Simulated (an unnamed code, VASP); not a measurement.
# Ge (Germanium): VASP beside the unnamed code, part 2 of 2

One calculation is typed for both programs; each brings its own data sets. How far apart do they land? The structure shown comes from an earlier run, which isn't shown and may have moved the atoms alone.

VASP 6.6.1 and the unnamed code.

So far: The structure; the unnamed code: elastic constants, LDA.

### 3. VASP: elastic constants, LDA

Level of this step: LDA; plane waves and PAW (Ge_d) (VASP).

The same cell, functional (in two slightly different forms), mesh and smearing now go to VASP, with its own data sets.

Lines of VASP's logs that name or quote its potential files are left out.

Contents of INCAR:

```
SYSTEM = Ge
PREC = Accurate
ENCUT = 500
EDIFF = 1E-08
NELM = 120
ISMEAR = 1
SIGMA = 0.25
LREAL = .FALSE.
ALGO = Normal
GGA = PW92
NBANDS = 20
LORBIT = 11
LWAVE = .FALSE.
LCHARG = .FALSE.
ISIF = 3
IBRION = 6
NFREE = 2
POTIM = 0.015
NSW = 1
LASPH = .TRUE.
GGA_COMPAT = .FALSE.
KPAR = 2
```

Contents of POSCAR:

```
Ge
1.0
    0.0000000000      2.8257503681      2.8257503681
    2.8257503681      0.0000000000      2.8257503681
    2.8257503681      2.8257503681      0.0000000000
Ge
2
Direct
    0.0000000000      0.0000000000      0.0000000000
    0.2500000000      0.2500000000      0.2500000000
```

Contents of KPOINTS:

```
Automatic mesh
0
Gamma
4 4 4
0 0 0
```

The projector-augmented-wave data sets are Ge_d (LDA family, release 64).

On the command line:

```
$ mpirun -np 2 vasp_std
```

Numbers of over 12 decimals in the logs are rounded to 6 here.

Log:

```text
[banner, memory and clock lines left out]
running    2 mpi-ranks, on    1 nodes
 distrk:  each k-point on    1 cores,    2 groups
 distr:  one band on    1 cores,    1 groups

 POSCAR found type information on POSCAR Ge
 POSCAR found :  1 types and       2 ions
|                                                                             |
|               ----> ADVICE to this user running VASP <----                  |
|                                                                             |
|     You enforced a specific xc type in the INCAR file but a different       |
|     [... a line on the potential file left out ...]
|     I HOPE YOU KNOW WHAT YOU ARE DOING!                                     |
|                                                                             |

 LDA part: xc-table for (Slater(with rela. corr.)+PW92), standard interpolation
 POSCAR, INCAR and KPOINTS ok, starting setup
 FFT: planning ... GRIDC
 FFT: planning ... GRID_SOFT
 FFT: planning ... GRID
 WAVECAR not read
 entering main loop
       N       E                     dE             d eps       ncg     rms          rms(c)
DAV:   1     0.182132907562E+03    0.18213E+03   -0.14605E+04   340   0.373E+03
DAV:   2     0.161115504515E+02   -0.16602E+03   -0.16210E+03   324   0.571E+02
DAV:   3    -0.943624187536E+01   -0.25548E+02   -0.25366E+02   348   0.145E+02
DAV:   4    -0.103007816488E+02   -0.86454E+00   -0.86295E+00   384   0.313E+01
DAV:   5    -0.103151988529E+02   -0.14417E-01   -0.14417E-01   352   0.439E+00    0.339E+00
DAV:   6    -0.101812714863E+02    0.13393E+00   -0.39076E-02   360   0.164E+00    0.195E+00
DAV:   7    -0.101151712982E+02    0.66100E-01   -0.81230E-02   340   0.213E+00    0.144E-01
DAV:   8    -0.101160561616E+02   -0.88486E-03   -0.62699E-03   356   0.884E-01    0.502E-02
DAV:   9    -0.101160722087E+02   -0.16047E-04   -0.13577E-04   404   0.141E-01    0.154E-02
DAV:  10    -0.101160682713E+02    0.39374E-05   -0.12305E-05   404   0.468E-02    0.458E-03
DAV:  11    -0.101160678775E+02    0.39380E-06   -0.13336E-06   356   0.933E-03    0.177E-03
DAV:  12    -0.101160678961E+02   -0.18533E-07   -0.96670E-08   428   0.527E-03    0.360E-04
DAV:  13    -0.101160678951E+02    0.93951E-09   -0.39794E-09   236   0.705E-04
   1 F= -.10116068E+02 E0= -.10113898E+02  d E =-.650916E-02
[... from here on, the cycles between the ionic steps are left out ...]
   2 F= -.10112919E+02 E0= -.10111195E+02  d E =-.517274E-02
   3 F= -.10113585E+02 E0= -.10111518E+02  d E =-.620129E-02
   8 F= -.10114346E+02 E0= -.10112363E+02  d E =-.595104E-02
   9 F= -.10114347E+02 E0= -.10112363E+02  d E =-.595124E-02
  10 F= -.10114346E+02 E0= -.10112363E+02  d E =-.595109E-02
  11 F= -.10114347E+02 E0= -.10112363E+02  d E =-.595099E-02
  12 F= -.10114346E+02 E0= -.10112363E+02  d E =-.595109E-02
  13 F= -.10114347E+02 E0= -.10112363E+02  d E =-.595103E-02
  14 F= -.10115277E+02 E0= -.10113272E+02  d E =-.601458E-02
 Finite differences progress:
  Degree of freedom:   7/  7
  Displacement:        1/  2
  Total:              13/ 14
 bond charge predicted
       N       E                     dE             d eps       ncg     rms          rms(c)
DAV:   1    -0.101118782646E+02    0.33987E-02   -0.30751E+00   812   0.143E+01    0.127E-01
DAV:   2    -0.101153344774E+02   -0.34562E-02   -0.36921E-02   780   0.197E+00    0.729E-02
DAV:   3    -0.101152766390E+02    0.57838E-04   -0.91537E-04  1060   0.352E-01    0.120E-02
DAV:   4    -0.101152781467E+02   -0.15077E-05   -0.54671E-05   776   0.775E-02    0.591E-03
DAV:   5    -0.101152769722E+02    0.11745E-05   -0.36791E-06   920   0.197E-02    0.963E-04
DAV:   6    -0.101152769921E+02   -0.19907E-07   -0.58009E-07   760   0.773E-03    0.498E-04
DAV:   7    -0.101152769758E+02    0.16246E-07   -0.60335E-08   792   0.236E-03    0.129E-04
DAV:   8    -0.101152769751E+02    0.68576E-09   -0.10981E-08   468   0.147E-03
  15 F= -.10115277E+02 E0= -.10113272E+02  d E =-.601454E-02
 Finite differences progress:
  Degree of freedom:   7/  7
  Displacement:        2/  2
  Total:              14/ 14
```

Parts of OUTCAR (step 3):

```text
ion  position               nearest neighbor table
   1  0.000  0.000  0.000-   2 2.45   2 2.45   2 2.45   2 2.45
   2  0.250  0.250  0.250-   1 2.45   1 2.45   1 2.45   1 2.45

  LATTYP: Found a face centered cubic cell.
 ALAT       =     5.6515007362

 Subroutine GETGRP returns: Found 48 space group operations
 (whereof 24 operations were pure point group operations)

The static configuration has the point symmetry T_d .
 The point group associated with its full space group is O_h .

 Found      8 irreducible k-points:

   k-points           NKPTS =      8   k-points in BZ     NKDIM =      8   number of bands    NBANDS=     20

   dimension x,y,z NGX =    30 NGY =   30 NGZ =   30
   dimension x,y,z NGXF=    60 NGYF=   60 NGZF=   60

   ENCUT  =  500.0 eV  36.75 Ry    6.06 a.u.   7.29  7.29  7.29*2*pi/ulx,y,z

   NELECT =      28.0000    total number of electrons

 k-points in reciprocal lattice and weights: Automatic mesh
   0.00000000  0.00000000  0.00000000       0.016
   0.25000000  0.00000000  0.00000000       0.125
   0.50000000  0.00000000  0.00000000       0.062
   0.25000000  0.25000000  0.00000000       0.094
   0.50000000  0.25000000  0.00000000       0.375
  -0.25000000  0.25000000  0.00000000       0.188
   0.50000000  0.50000000  0.00000000       0.047
  -0.25000000  0.50000000  0.25000000       0.094

 average (electrostatic) potential at core
       1 -75.3283       2 -75.3283

 E-fermi :   4.7807

 k-point     1 :       0.0000    0.0000    0.0000
  band No.  band energies     occupation
    ...
     10     -19.8678      2.00000
     11      -8.0335      2.00000
     12       4.6881      1.58175
     13       4.7372      1.28962
     14       4.8024      0.85348
     15       4.8666      0.45459
     16       7.2614     -0.00000
     17       7.3137     -0.00000
     18       7.3676     -0.00000
     19      10.9907      0.00000
    ...

 k-point     2 :       0.2500    0.0000    0.0000
  band No.  band energies     occupation
    ...
     10     -19.8459      2.00000
     11      -7.2918      2.00000
     12       0.0561      2.00000
     13       3.8693      2.00000
     14       3.9391      2.00002
     15       5.3408     -0.00682
     16       8.3487     -0.00000
     17       8.4360     -0.00000
     18      10.3350      0.00000
     19      12.6270      0.00000
    ...

 k-point     3 :       0.5000    0.0000    0.0000
  band No.  band energies     occupation
    ...
     11      -5.9527      2.00000
     12      -2.8179      2.00000
     13       3.3502      2.00000
     14       3.4195      2.00000
     15       4.8443      0.58428
     16       8.4423     -0.00000
     17       8.5441     -0.00000
     18      11.7306      0.00000
     19      15.2450      0.00000
     20      15.7027      0.00000

  Total       -0.0216051     -0.0186567     -0.0186567     -0.0000000     -0.1552185      0.0000000
  in kB       -0.7670722     -0.6623922     -0.6623922     -0.0000000     -5.5109035      0.0000000
  external PRESSURE =      -0.6972855 kB  Pullay stress =       0.0000000 kB

  energy-cutoff  :      500.00
  volume of cell :       45.13
      direct lattice vectors                 reciprocal lattice vectors
     0.000000000  2.825750368  2.825750368    -0.176944151  0.176944151  0.176944151
     2.825750368  0.000000000  2.825750368     0.176944151 -0.176944151  0.176944151
     2.825750368  2.825750368  0.000000000     0.176944151  0.176944151 -0.176944151

 POSITION                                       TOTAL-FORCE (eV/Angst)
 -----------------------------------------------------------------------------------
     -0.01500      0.00000      0.00000         0.106287      0.000000      0.000000
      1.41288      1.41288      1.41288        -0.106287      0.000000      0.000000
 -----------------------------------------------------------------------------------
    total drift:                                0.001064      0.000000      0.000000

  FREE ENERGIE OF THE ION-ELECTRON SYSTEM (eV)
  ---------------------------------------------------
  free  energy   TOTEN  =       -10.1152769751 eV

  energy  without entropy=      -10.1092624308  energy(sigma->0) =      -10.11327213

  SYMMETRIZED ELASTIC MODULI (kBar)
 Direction    XX          YY          ZZ          XY          YZ          ZX
 --------------------------------------------------------------------------------
 XX         899.4408    368.7578    368.7578      0.0000     -0.0000     -0.0000
 YY         368.7578    899.4408    368.7578      0.0000      0.0000      0.0000
 ZZ         368.7578    368.7578    899.4408     -0.0000      0.0000     -0.0000
 XY           0.0000      0.0000     -0.0000    551.6714      0.0000      0.0000
 YZ          -0.0000      0.0000      0.0000      0.0000    551.6714      0.0000
 ZX          -0.0000      0.0000     -0.0000      0.0000      0.0000    551.6714
 --------------------------------------------------------------------------------

 Eigenvectors and eigenvalues of the dynamical matrix
 ----------------------------------------------------

   1 f  =    6.906102 THz    43.392317 2PiTHz  230.362760 cm-1    28.561329 meV
             X         Y         Z           dx          dy          dz
      0.000000  0.000000  0.000000     0.000000   -0.707107    0.000000
      1.412875  1.412875  1.412875     0.000000    0.707107    0.000000

   2 f  =    6.906102 THz    43.392317 2PiTHz  230.362760 cm-1    28.561329 meV
             X         Y         Z           dx          dy          dz
      0.000000  0.000000  0.000000    -0.707107    0.000000    0.000000
      1.412875  1.412875  1.412875     0.707107    0.000000    0.000000

   3 f  =    6.906102 THz    43.392317 2PiTHz  230.362760 cm-1    28.561329 meV
             X         Y         Z           dx          dy          dz
      0.000000  0.000000  0.000000     0.000000    0.000000   -0.707107
      1.412875  1.412875  1.412875     0.000000    0.000000    0.707107

   4 f  =    0.000000 THz     0.000000 2PiTHz    0.000000 cm-1     0.000000 meV
             X         Y         Z           dx          dy          dz
      0.000000  0.000000  0.000000     0.707107    0.000000    0.000000
      1.412875  1.412875  1.412875     0.707107    0.000000    0.000000

   5 f  =    0.000000 THz     0.000000 2PiTHz    0.000000 cm-1     0.000000 meV
             X         Y         Z           dx          dy          dz
      0.000000  0.000000  0.000000     0.000000    0.707107    0.000000
      1.412875  1.412875  1.412875     0.000000    0.707107    0.000000

   6 f  =    0.000000 THz     0.000000 2PiTHz    0.000000 cm-1     0.000000 meV
             X         Y         Z           dx          dy          dz
      0.000000  0.000000  0.000000     0.000000    0.000000    0.707107
      1.412875  1.412875  1.412875     0.000000    0.000000    0.707107

 ELASTIC MODULI CONTR FROM IONIC RELAXATION (kBar)
 Direction    XX          YY          ZZ          XY          YZ          ZX
 --------------------------------------------------------------------------------
 XX          -0.0000     -0.0000     -0.0000      0.0000      0.0000      0.0000
 YY          -0.0000     -0.0000     -0.0000      0.0000      0.0000      0.0000
 ZZ          -0.0000     -0.0000     -0.0000     -0.0000      0.0000      0.0000
 XY           0.0000      0.0000     -0.0000   -537.0008     -0.0000      0.0000
 YZ           0.0000      0.0000      0.0000     -0.0000   -537.0008     -0.0000
 ZX           0.0000      0.0000      0.0000      0.0000     -0.0000   -537.0008
 --------------------------------------------------------------------------------

 TOTAL ELASTIC MODULI (kBar)
 Direction    XX          YY          ZZ          XY          YZ          ZX
 --------------------------------------------------------------------------------
 XX         899.4408    368.7578    368.7578      0.0000     -0.0000      0.0000
 YY         368.7578    899.4408    368.7578      0.0000      0.0000      0.0000
 ZZ         368.7578    368.7578    899.4408     -0.0000      0.0000      0.0000
 XY           0.0000      0.0000     -0.0000     14.6707     -0.0000      0.0000
 YZ          -0.0000      0.0000      0.0000     -0.0000     14.6707     -0.0000
 ZX           0.0000      0.0000      0.0000      0.0000     -0.0000     14.6707
 --------------------------------------------------------------------------------

 total charge
# of ion       s       p       d       tot
------------------------------------------
    1        1.132   1.288  10.023  12.442
    2        1.132   1.288  10.023  12.442
--------------------------------------------------
tot          2.264   2.575  20.045  24.885

[... 3 further parts left out ...]
```

Levels, forces or a CONTCAR printed for this step are those of its last displaced cell, not of the structure at rest.

### 4. Differences

Known differences besides the potentials themselves: the cutoff is 420 eV in the unnamed code and 500 eV in VASP; VASP's log shows a relativistic correction to its local exchange, the unnamed code's none; VASP takes each elastic constant from one size of strain, the unnamed code from those that its log lists. Total energies have different zeros and are not compared.

Both answers:

```
 quantity  unnamed  VASP  difference
C11 (GPa)    88.1  89.9     -2.06 %
C22 (GPa)    88.1  89.9     -2.06 %
C33 (GPa)    88.1  89.9     -2.06 %
C12 (GPa)    37.1  36.9     +0.70 %
C13 (GPa)    37.1  36.9     +0.70 %
C23 (GPa)    37.1  36.9     +0.70 %
C44 (GPa)     0.8   1.5    -47.73 %
C55 (GPa)     0.8   1.5    -47.73 %
C66 (GPa)     0.8   1.5    -47.73 %
```

### 5. Outcome

| Item | Value |
| --- | --- |
| difference in C44 (elastic constants, LDA) | -48 % |

**Reading.** The difference in C44 is -48 % (elastic constants, LDA), beyond the 5 % picked in this series as the mark of a large difference. How closely two codes agree says nothing of how well the functional describes the real material.

[Lines on the potential files, build, host, timing and source positions are cut from VASP's logs without a mark.]

[Logs are printed without paths, hosts, clocks, repeated set-up lines and the standing remarks that a program may print on its own settings, such as how far it seeks lower states.]

[Hosts, paths, dates, database ids (printed as entryN), source tags and the programs' standing remarks are cut or masked in the printed files.]

[VASP runs that did not converge can be left out without a line of their own.]
